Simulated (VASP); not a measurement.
# LaPb2 (I4/mmm) in VASP: reference runs

How does LaPb2 come out in PBE? The cell is run as given and disturbed.

Program: VASP 6.6.1. These are calculated values, not measurements. Logs are shortened: lines on timing, memory, paths and dates and some standing lists are left out, and cuts for length are marked.

### Step 1. The crystal as given

Symmetry: I4/mmm, No. 139, tetragonal system. Conventional cell: a = 4.133 Å, b = 4.133 Å, c = 11.277 Å, α = 90.00°, β = 90.00°, γ = 90.00°. Pb (site symmetry 4mm) has 4 Pb at 3.26 Å and 5 La at 3.54 to 3.60 Å as nearest neighbours. Around La (site symmetry 4/mmm) lie 10 Pb at 3.54 to 3.60 Å.

The cell comes from a database or a generator and needn't be the stable form of this composition.

### Step 2. Single point, PBE

The input, INCAR:

```
  ALGO = Normal
  EDIFF = 1E-7
  ENCUT = 520
  GGA = PE
  ISIF = 2
  ISMEAR = -1
  LASPH = True
  LCHARG = True
  LELF = True
  LREAL = False
  LVHAR = True
  LWAVE = False
  NBANDS = 26
  NELM = 60
  PREC = Accurate
  SIGMA = 0.05
```

The input, KPOINTS:

```
k-points
0
Gamma
  9 9 9
```

The input, POSCAR:

```
LaPb2
1.0
   -2.0663430000      2.0663430000      5.6384500000
    2.0663430000     -2.0663430000      5.6384500000
    2.0663430000      2.0663430000     -5.6384500000
Pb La
2 1
Direct
    0.6863945000      0.6863945000      0.0000000000
    0.3136055000      0.3136055000      0.0000000000
    0.0000000000      0.0000000000      0.0000000000
```

Potentials or basis: VASP PAW PBE potentials, release 64 (Pb_d, La).

Started as:

```console
$ cat potpaw_PBE.64/Pb_d/POTCAR potpaw_PBE.64/La/POTCAR > POTCAR
$ mpirun -np 1 vasp_std > vasp.out
```

OUTCAR:

```text
EDIFF = 1E-7
   ENCUT = 520
   GGA = PE
   ISIF = 2
   ISMEAR = -1
   LASPH = True
   LREAL = False
   NELM = 60
   PREC = Accurate

 ion  position               nearest neighbor table
   1  0.686  0.686  0.000-   2 3.26   2 3.26   2 3.26   2 3.26   3 3.54   3 3.60   3 3.60   3 3.60
                             3 3.60
   2  0.314  0.314  0.000-   1 3.26   1 3.26   1 3.26   1 3.26   3 3.54   3 3.60   3 3.60   3 3.60
                             3 3.60
   3  0.000  0.000  0.000-   1 3.54   2 3.54   2 3.60   1 3.60   1 3.60   1 3.60   1 3.60   2 3.60
                             2 3.60   2 3.60

  LATTYP: Found a body centered tetragonal cell.
 ALAT       =     4.1326860000
 C/A-ratio  =     2.7287096092

  Lattice vectors:

 A1 = (  -2.0663430000,   2.0663430000,   5.6384500000)
 A2 = (   2.0663430000,  -2.0663430000,   5.6384500000)
 A3 = (   2.0663430000,   2.0663430000,  -5.6384500000)

Analysis of symmetry for initial positions (statically):
=====================================================================
 Subroutine PRICEL returns:
 Original cell was already a primitive cell.

 Routine SETGRP: Setting up the symmetry group for a
 body centered tetragonal supercell.

 Subroutine GETGRP returns: Found 16 space group operations
 (whereof 16 operations were pure point group operations)
 out of a pool of 16 trial point group operations.

The static configuration has the point symmetry D_4h.

Analysis of symmetry for dynamics (positions and initial velocities):
=====================================================================
 Subroutine PRICEL returns:
 Original cell was already a primitive cell.

 Routine SETGRP: Setting up the symmetry group for a
 body centered tetragonal supercell.

 Subroutine GETGRP returns: Found 16 space group operations
 (whereof 16 operations were pure point group operations)
 out of a pool of 16 trial point group operations.

The dynamic configuration has the point symmetry D_4h.

 Subroutine INISYM returns: Found 16 space group operations
 (whereof 16 operations are pure point group operations),
 and found     1 'primitive' translations

----------------------------------------------------------------------------------------

                                     Primitive cell

  volume of cell :      96.2996

  direct lattice vectors                    reciprocal lattice vectors
    -2.066343000  2.066343000  5.638450000     0.000000000  0.241973380  0.088676853
     2.066343000 -2.066343000  5.638450000     0.241973380  0.000000000  0.088676853
     2.066343000  2.066343000 -5.638450000     0.241973380  0.241973380  0.000000000

  length of vectors
     6.350721627  6.350721627  6.350721627     0.257710498  0.257710498  0.342202036

  position of ions in fractional coordinates (direct lattice)
     0.686394500  0.686394500  0.000000000
     0.313605500  0.313605500  0.000000000
     0.000000000  0.000000000  0.000000000

  ion indices of the primitive-cell ions
   primitive index   ion index
                 1           1
                 2           2
                 3           3

----------------------------------------------------------------------------------------

 KPOINTS: k-points

Automatic generation of k-mesh.
 Grid dimensions read from file:
 generate k-points for:    9    9    9

 Generating k-lattice:

  Cartesian coordinates                     Fractional coordinates (reciprocal lattice)
     0.000000000  0.026885931  0.009852984     0.111111111  0.000000000 -0.000000000
     0.026885931  0.000000000  0.009852984     0.000000000  0.111111111 -0.000000000
     0.026885931  0.026885931  0.000000000     0.000000000  0.000000000  0.111111111

  Length of vectors
     0.028634500  0.028634500  0.038022448

  Shift w.r.t. Gamma in fractional coordinates (k-lattice)
     0.000000000  0.000000000  0.000000000

 Subroutine IBZKPT returns following result:
 ===========================================

 Found     75 irreducible k-points:

 Following reciprocal coordinates:
            Coordinates               Weight
  0.000000  0.000000  0.000000      1.000000
  0.111111  0.000000 -0.000000      8.000000
  0.222222  0.000000 -0.000000      8.000000
  0.333333  0.000000 -0.000000      8.000000
  0.444444  0.000000 -0.000000      8.000000
  0.111111  0.111111 -0.000000      8.000000
[... 16 lines left out ...]
 -0.333333  0.333333  0.000000      4.000000
  0.444444  0.444444 -0.000000      8.000000
 [... further k-points ...]
   k-points           NKPTS =     75   k-points in BZ     NKDIM =     75   number of bands    NBANDS=     26
   number of dos      NEDOS =    301   number of ions     NIONS =      3
   total plane-waves  NPLWV = 110592
   dimension x,y,z NGX =    48 NGY =   48 NGZ =   48
   dimension x,y,z NGXF=    96 NGYF=   96 NGZF=   96
   ions per type =               2   1
   NGX,Y,Z   is equivalent  to a cutoff of  12.57, 12.57, 12.57 a.u.
   NGXF,Y,Z  is equivalent  to a cutoff of  25.13, 25.13, 25.13 a.u.
 SYSTEM =  unknown system
   PREC   = accura    normal or accurate (medium, high low for compatibility)
   ISTART =      0    job   : 0-new  1-cont  2-samecut
   ICHARG =      2    charge: 1-file 2-atom 10-const
   ISPIN  =      1    spin polarized calculation?
   LNONCOLLINEAR =      F non collinear calculations
   LSORBIT =      F    spin-orbit coupling
   LASPH  =      T    aspherical Exc in radial PAW
   ENCUT  =  520.0 eV  38.22 Ry    6.18 a.u.  11.81 11.81 11.81*2*pi/ulx,y,z
   NELM   =     60;   NELMIN=  2; NELMDL= -5     # of ELM steps
   EDIFF  = 0.1E-06   stopping-criterion for ELM
   LREAL  =      F    real-space projection
   EDIFFG = 0.1E-05   stopping-criterion for IOM
   NSW    =      0    number of steps for IOM
   IBRION =     -1    ionic relax: 0-MD 1-quasi-New 2-CG
   NFREE  =      0    steps in history (QN), initial steepest desc. (CG)
   ISIF   =      2    stress and relaxation
   ISYM   =      2    0-nonsym 1-usesym 2-fastsym
   POTIM  = 0.5000    time-step for ionic-motion
   TEBEG  =    0.0;   TEEND  =   0.0 temperature during run
   PSTRESS=    0.0 pullay stress
   NELECT =      39.0000    total number of electrons
   NUPDOWN=      -1.0000    fix difference up-down
   EMIN   =  10.00;   EMAX   =-10.00  energy-range for DOS
   EFERMI =   0.00;   METHOD = LEGACY
   ISMEAR =    -1;   SIGMA  =   0.05  broadening in eV -4-tet -1-fermi 0-gaus
   EFERMI_NEDOS =   21; number of points for ismear=-14 and -15
   IALGO  =     38    algorithm
   IMIX   =      4    mixing-type and parameters
     AMIX     =   0.40;   BMIX     =  1.00
     AMIX_MAG =   1.60;   BMIX_MAG =  1.00
  volume/ion in A,a.u.               =      32.10       216.62
  Fermi-wavevector in a.u.,A,eV,Ry     =   1.211216  2.288866 19.960340  1.467044
  Thomas-Fermi vector in A             =   2.346738
   LORBIT       =      0    0 simple, 1 ext, 2 COOP (PROOUT), +10 PAW based schemes
   GGA     = PE    functional components
   LHFCALC =     F    Hartree Fock is set to
   AEXX    =    0.0000 exact exchange contribution
   IVDW    =     0    specifies the selected vdW correction
   LEPSILON=     F    determine dielectric tensor
   LRPA    =     F    only Hartree local field effects (RPA)
 non-spin polarized calculation
  energy-cutoff  :      520.00
  volume of cell :       96.30
 maximum number of plane-waves:      2609
   NGX = 23   NGY = 23   NGZ = 23

 number of electron      38.9999999 magnetization

 Free energy of the ion-electron system (eV)
  ---------------------------------------------------
  ext. energy  EPLUGINS =         0.00000000
  ---------------------------------------------------
  free energy    TOTEN  =       -12.94783840 eV

  energy without entropy =      -12.92421892  energy(sigma->0) =      -12.93602866

 E-fermi :   7.5645     XC(G=0): -10.0010

 val. band max:        7.5521876738   @ k =   0.1111   0.1111  -0.0000
 cond. band min:       7.5676071632   @ k =  -0.3333   0.4444   0.3333
 fundamental gap:      0.0154194894
 Fermi energy:         7.5645157538

 k-point     1 :       0.0000    0.0000    0.0000
  band No.  band energies     occupation
      1     -25.5990      2.00000
      2      -9.4696      2.00000
      3      -9.2856      2.00000
      4      -9.2856      2.00000
      5      -9.2616      2.00000
      6      -9.2207      2.00000
[... 18 lines left out ...]
     25       9.1645      0.00000
     26       9.1750      0.00000

 k-point     2 :       0.1111    0.0000   -0.0000
  band No.  band energies     occupation
      1     -25.5966      2.00000
      2      -9.4707      2.00000
      3      -9.3439      2.00000
      4      -9.3124      2.00000
      5      -9.2103      2.00000
      6      -9.1819      2.00000
[... 18 lines left out ...]
     25       9.1581      0.00000
     26       9.1780      0.00000

 k-point     3 :       0.2222    0.0000   -0.0000
  band No.  band energies     occupation
      1     -25.5906      2.00000
      2      -9.4701      2.00000
      3      -9.3797      2.00000
      4      -9.3787      2.00000
      5      -9.1797      2.00000
      6      -9.1316      2.00000
[... 18 lines left out ...]
     25       9.1530      0.00000
     26       9.2018      0.00000

 k-point     4 :       0.3333    0.0000   -0.0000
  band No.  band energies     occupation
      1     -25.5837      2.00000
      2      -9.4662      2.00000
      3      -9.4546      2.00000
      4      -9.3769      2.00000
      5      -9.1771      2.00000
      6      -9.1451      2.00000
[... 18 lines left out ...]
     25       9.1767      0.00000
     26       9.2170      0.00000
[... 496 lines left out ...]
      1     -25.5644      2.00000
      2      -9.5409      2.00000
      3      -9.4641      2.00000
      4      -9.4543      2.00000
      5      -9.1874      2.00000
      6      -9.1178      2.00000
[... 18 lines left out ...]
     25       9.2287      0.00000
     26       9.2345      0.00000

 k-point    23 :      -0.3333    0.3333    0.0000
  band No.  band energies     occupation
      1     -25.5688      2.00000
      2      -9.5000      2.00000
      3      -9.4394      2.00000
      4      -9.4257      2.00000
      5      -9.2315      2.00000
      6      -9.1497      2.00000
[... 18 lines left out ...]
     25       9.2146      0.00000
     26       9.2224      0.00000

 k-point    24 :       0.4444    0.4444   -0.0000
  band No.  band energies     occupation
      1     -25.5601      2.00000
      2      -9.5566      2.00000
      3      -9.5198      2.00000
      4      -9.4792      2.00000
      5      -9.1147      2.00000
      6      -9.0915      2.00000
[... 18 lines left out ...]
     25       9.2371      0.00000
     26       9.2516      0.00000

 [... further k-points ...]
[... 5 lines left out ...]
  --------------------------------------------------------------------------------------
  -------------------------------------------------------------------------------------
  Total       -0.2515623     -0.2515623      0.5140540      0.0000000      0.0000000      0.0000000
  in kB       -4.1853480     -4.1853480      8.5525333      0.0000000      0.0000000      0.0000000
  external PRESSURE =       0.0606124 kB  Pullay stress =       0.0000000 kB

 VOLUME and BASIS-vectors are now :
 -----------------------------------------------------------------------------
  energy-cutoff  :      520.00
  volume of cell :       96.30
      direct lattice vectors                 reciprocal lattice vectors
    -2.066343000  2.066343000  5.638450000     0.000000000  0.241973380  0.088676853
     2.066343000 -2.066343000  5.638450000     0.241973380  0.000000000  0.088676853
     2.066343000  2.066343000 -5.638450000     0.241973380  0.241973380  0.000000000

 POSITION                                       TOTAL-FORCE (eV/Angst)
 -----------------------------------------------------------------------------------
      0.00000      0.00000      7.74040         0.000000      0.000000     -0.080118
      0.00000      0.00000      3.53650        -0.000000     -0.000000      0.080118
      0.00000      0.00000      0.00000        -0.000000     -0.000000      0.000000
 -----------------------------------------------------------------------------------
    total drift:                               -0.000000     -0.000000      0.000000

  FREE ENERGIE OF THE ION-ELECTRON SYSTEM (eV)
  ---------------------------------------------------
  free  energy   TOTEN  =       -12.9478383962 eV

  energy  without entropy=      -12.9242189150  energy(sigma->0) =      -12.93602866
```

Run time: 3.7 min. Hardware: 1 thread of Intel Xeon 6975P-C (Granite Rapids), shared host; peak memory 0.46 GiB.

What came out:

```yaml
Free_energy: -12.9478 eV
Pressure: 0.0 GPa
Largest_force: 0.080 eV/Å
Band_gap_on_the_k_mesh: none (metal or under the smearing width)
```

Forces in eV/Å, atoms in the order of the input:
```
Pb   0.000  0.000 -0.080
Pb   0.000  0.000  0.080
La   0.000  0.000  0.000
```

Stress tensor (GPa, compression positive):
```
-0.42  0.00  0.00
 0.00 -0.42  0.00
 0.00  0.00  0.86
```

Spin-orbit coupling is left out, which matters for the levels of La, Pb.

(Continued in part 2 of 2.)
